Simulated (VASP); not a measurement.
# Cu3Ge (P6_3/mmc) in VASP: single point with PBEsol

Aim: the single point of Cu3Ge with PBEsol.

All numbers are computed with VASP 6.6.1; they aren't measurements. Logs are shortened: lines on timing, memory, paths and dates and some standing lists are left out, and cuts for length are marked.

## Step 1: The cell of the first run

Symmetry: P6_3/mmc, No. 194, hexagonal system. Conventional cell: a = 5.213 Å, b = 5.213 Å, c = 4.156 Å, α = 90.00°, β = 90.00°, γ = 120.00°. Cu (site symmetry mm2) has 8 Cu at 2.55 to 2.64 Å and 4 Ge at 2.58 to 2.61 Å within 3.4 Å. Within 3.4 Å of Ge (site symmetry -6m2) lie 12 Cu at 2.58 to 2.61 Å.

## Step 2: Single point, PBEsol

INCAR reads:

```
ALGO = Normal ; EDIFF = 1E-6
ENCUT = 600 ; GGA = PS
GGA_COMPAT = F ; ISIF = 2
ISMEAR = 0 ; LASPH = T
LCHARG = F ; LREAL = F
LWAVE = F ; NBANDS = 57
NELM = 120 ; PREC = Accurate
SIGMA = 0.1
```

KPOINTS reads:

```
k-points
0
Gamma
  3 3 4
```

POSCAR reads:

```
Cu3Ge
1.0
    5.2132224783      0.0000000029      0.0000000000
   -2.6066112417      4.5147831004      0.0000000000
    0.0000000000      0.0000000000      4.1563291444
Cu Ge
6 2
Direct
    0.3291722023      0.1645861011      0.7500000000
    0.8354138989      0.1645861011      0.7500000000
    0.8354138989      0.6708277977      0.7500000000
    0.6708277977      0.8354138989      0.2500000000
    0.1645861011      0.8354138989      0.2500000000
    0.1645861011      0.3291722023      0.2500000000
    0.6666666667      0.3333333333      0.2500000000
    0.3333333333      0.6666666667      0.7500000000
```

Potentials or basis: VASP PAW PBE potentials, release 64 (Cu, Ge_d).

On the command line:

```
> cat potpaw_PBE.64/Cu/POTCAR potpaw_PBE.64/Ge_d/POTCAR > POTCAR
> mpirun -np 1 vasp_std > vasp.out
```

OUTCAR:

```text
EDIFF = 1E-6
   ENCUT = 600
   GGA = PS
   ISIF = 2
   ISMEAR = 0
   LASPH = T
   LREAL = F
   NELM = 120
   PREC = Accurate

 ion  position               nearest neighbor table
   1  0.329  0.165  0.750-   5 2.55   5 2.55   6 2.55   6 2.55   2 2.57   3 2.57   7 2.58   7 2.58
                             8 2.61   8 2.61   2 2.64   3 2.64
   2  0.835  0.165  0.750-   6 2.55   6 2.55   4 2.55   4 2.55   1 2.57   3 2.57   7 2.58   7 2.58
                             8 2.61   8 2.61   1 2.64   3 2.64
   3  0.835  0.671  0.750-   5 2.55   5 2.55   4 2.55   4 2.55   1 2.57   2 2.57   7 2.58   7 2.58
                             8 2.61   8 2.61   1 2.64   2 2.64
   4  0.671  0.835  0.250-   2 2.55   2 2.55   3 2.55   3 2.55   5 2.57   6 2.57   8 2.58   8 2.58
                             7 2.61   7 2.61   5 2.64   6 2.64
   5  0.165  0.835  0.250-   3 2.55   3 2.55   1 2.55   1 2.55   4 2.57   6 2.57   8 2.58   8 2.58
                             7 2.61   7 2.61   4 2.64   6 2.64
   6  0.165  0.329  0.250-   2 2.55   2 2.55   1 2.55   1 2.55   4 2.57   5 2.57   8 2.58   8 2.58
                             7 2.61   7 2.61   4 2.64   5 2.64
   7  0.667  0.333  0.250-   1 2.58   1 2.58   2 2.58   2 2.58   3 2.58   3 2.58   6 2.61   4 2.61
                             5 2.61   5 2.61   6 2.61   4 2.61
   8  0.333  0.667  0.750-   4 2.58   4 2.58   5 2.58   5 2.58   6 2.58   6 2.58   3 2.61   1 2.61
                             2 2.61   2 2.61   3 2.61   1 2.61

  LATTYP: Found a hexagonal cell.
 ALAT       =     5.2132224783
 C/A-ratio  =     0.7972667888

  Lattice vectors:

 A1 = (   5.2132224783,   0.0000000029,   0.0000000000)
 A2 = (  -2.6066112417,   4.5147831004,   0.0000000000)
 A3 = (   0.0000000000,   0.0000000000,   4.1563291444)

Analysis of symmetry for initial positions (statically):
=====================================================================
 Subroutine PRICEL returns:
 Original cell was already a primitive cell.

 Routine SETGRP: Setting up the symmetry group for a
 hexagonal supercell.

 Subroutine GETGRP returns: Found 24 space group operations
 (whereof 12 operations were pure point group operations)
 out of a pool of 24 trial point group operations.

The static configuration has the point symmetry D_3d.
 The point group associated with its full space group is D_6h.

Analysis of symmetry for dynamics (positions and initial velocities):
=====================================================================
 Subroutine PRICEL returns:
 Original cell was already a primitive cell.

 Routine SETGRP: Setting up the symmetry group for a
 hexagonal supercell.

 Subroutine GETGRP returns: Found 24 space group operations
 (whereof 12 operations were pure point group operations)
[... 109 lines left out ...]
   PSTRESS=    0.0 pullay stress
   NELECT =      94.0000    total number of electrons
   NUPDOWN=      -1.0000    fix difference up-down
   EMIN   =  10.00;   EMAX   =-10.00  energy-range for DOS
   EFERMI =   0.00;   METHOD = LEGACY
   ISMEAR =     0;   SIGMA  =   0.10  broadening in eV -4-tet -1-fermi 0-gaus
   EFERMI_NEDOS =   21; number of points for ismear=-14 and -15
   IALGO  =     38    algorithm
   IMIX   =      4    mixing-type and parameters
     AMIX     =   0.40;   BMIX     =  1.00
     AMIX_MAG =   1.60;   BMIX_MAG =  1.00
  volume/ion in A,a.u.               =      12.23        82.52
  Fermi-wavevector in a.u.,A,eV,Ry     =   1.615473  3.052802 35.507854  2.609754
  Thomas-Fermi vector in A             =   2.710215
   LORBIT       =      0    0 simple, 1 ext, 2 COOP (PROOUT), +10 PAW based schemes
   GGA     = PS    functional components
   LHFCALC =     F    Hartree Fock is set to
   AEXX    =    0.0000 exact exchange contribution
   IVDW    =     0    specifies the selected vdW correction
   LEPSILON=     F    determine dielectric tensor
   LRPA    =     F    only Hartree local field effects (RPA)
 non-spin polarized calculation
 Gauss-broadening in eV      SIGMA  =   0.10
  energy-cutoff  :      600.00
  volume of cell :       97.83
 maximum number of plane-waves:      3280
 NGX is ok and might be reduce to    42
   NGX = 21   NGY = 21   NGZ = 17

 number of electron      94.0000046 magnetization

 Free energy of the ion-electron system (eV)
  ---------------------------------------------------
  ext. energy  EPLUGINS =         0.00000000
  ---------------------------------------------------
  free energy    TOTEN  =       -35.84930338 eV

  energy without entropy =      -35.82559986  energy(sigma->0) =      -35.83745162

 E-fermi :   8.9492     XC(G=0): -13.0083

 val. band max:        8.6405265868   @ k =   0.3333  -0.0000   0.2500
 cond. band min:       8.9618872020   @ k =   0.3333  -0.0000   0.2500
 fundamental gap:      0.3213606152
 Fermi energy:         8.9492347102

 k-point     1 :       0.0000    0.0000    0.0000
  band No.  band energies     occupation
      1     -16.0432      2.00000
      2     -16.0333      2.00000
      3     -16.0320      2.00000
      4     -16.0320      2.00000
      5     -16.0173      2.00000
      6     -16.0173      2.00000
[... 529 lines left out ...]
     56      16.5915      0.00000
     57      18.1039      0.00000

------------------------ aborting loop because EDIFF is reached ----------------------------------------

  FORCE on cell =-STRESS in cart. coord.  units (eV):
  Direction    XX          YY          ZZ          XY          YZ          ZX
  --------------------------------------------------------------------------------------
  -------------------------------------------------------------------------------------
  Total       -0.3675009     -0.3675009      2.2703532      0.0000000      0.0000000      0.0000000
  in kB       -6.0188827     -6.0188827     37.1835563      0.0000000      0.0000000      0.0000000
  external PRESSURE =       8.3819303 kB  Pullay stress =       0.0000000 kB

 VOLUME and BASIS-vectors are now :
 -----------------------------------------------------------------------------
  energy-cutoff  :      600.00
  volume of cell :       97.83
      direct lattice vectors                 reciprocal lattice vectors
     5.213222478  0.000000003  0.000000000     0.191819936  0.110747292  0.000000000
    -2.606611242  4.514783100  0.000000000    -0.000000000  0.221494583  0.000000000
     0.000000000  0.000000000  4.156329144     0.000000000  0.000000000  0.240596922

 POSITION                                       TOTAL-FORCE (eV/Angst)
 -----------------------------------------------------------------------------------
      1.28704      0.74307      3.11725        -0.059397     -0.034293     -0.000000
      3.92619      0.74307      3.11725         0.059397     -0.034293     -0.000000
      2.60661      3.02864      3.11725        -0.000000      0.068586     -0.000000
      1.31958      3.77171      1.03908         0.059397      0.034293      0.000000
     -1.31958      3.77171      1.03908        -0.059397      0.034293      0.000000
     -0.00000      1.48614      1.03908         0.000000     -0.068586      0.000000
      2.60661      1.50493      1.03908         0.000000      0.000000     -0.000000
     -0.00000      3.00986      3.11725        -0.000000      0.000000      0.000000
 -----------------------------------------------------------------------------------
    total drift:                               -0.000000      0.000000     -0.000000

  FREE ENERGIE OF THE ION-ELECTRON SYSTEM (eV)
  ---------------------------------------------------
  free  energy   TOTEN  =       -35.8493033794 eV

  energy  without entropy=      -35.8255998592  energy(sigma->0) =      -35.83745162
```

stdout:

```text
POSCAR found type information on POSCAR CuGe
 POSCAR found :  2 types and       8 ions
 scaLAPACK will be used
 -----------------------------------------------------------------------------
|                                                                             |
|                                                                             |
|     You enforced a specific xc type in the INCAR file but a different       |
|     I HOPE YOU KNOW WHAT YOU ARE DOING!                                     |
|                                                                             |
 -----------------------------------------------------------------------------

 LDA part: xc-table for (Slater+PW92), standard interpolation
 POSCAR, INCAR and KPOINTS ok, starting setup
 FFT: planning ... GRIDC
 FFT: planning ... GRID_SOFT
 FFT: planning ... GRID
 WAVECAR not read
 entering main loop
```

It took 2.1 min on 1 thread of Intel Xeon (Emerald Rapids), shared host; peak memory 0.26 GiB.

What came out:

```
Free energy            : -35.8493 eV
Pressure               : 0.8 GPa
Largest force          : 0.069 eV/Å
Band gap on the k mesh : zero (bands 47 and 48 overlap by 2.77 eV)
```

Forces on the atoms (eV/Å):
```
Cu  -0.059 -0.034  0.000
Cu   0.059 -0.034  0.000
Cu   0.000  0.069  0.000
Cu   0.059  0.034  0.000
Cu  -0.059  0.034  0.000
Cu   0.000 -0.069  0.000
Ge   0.000  0.000  0.000
Ge   0.000  0.000  0.000
```

Levels at points of the mesh, in eV from the Fermi level:
```
           k point  band 45  band 46  band 47  band 48  band 49  band 50
(0.00, 0.00, 0.00)    -1.93    -1.93    -0.93    -0.93     0.59     2.30
(0.00, 0.00, 0.50)    -2.18    -2.18    -2.18    -2.18     0.30     0.30
```

Caveat: the k points lie up to 0.46 Å⁻¹ apart, too coarse for converged energies and pressures of a metal; the PAW data sets were made with another functional, which shifts forces and pressure a little.

The gap in the log of VASP goes by the Fermi energy; the results here count the filled bands.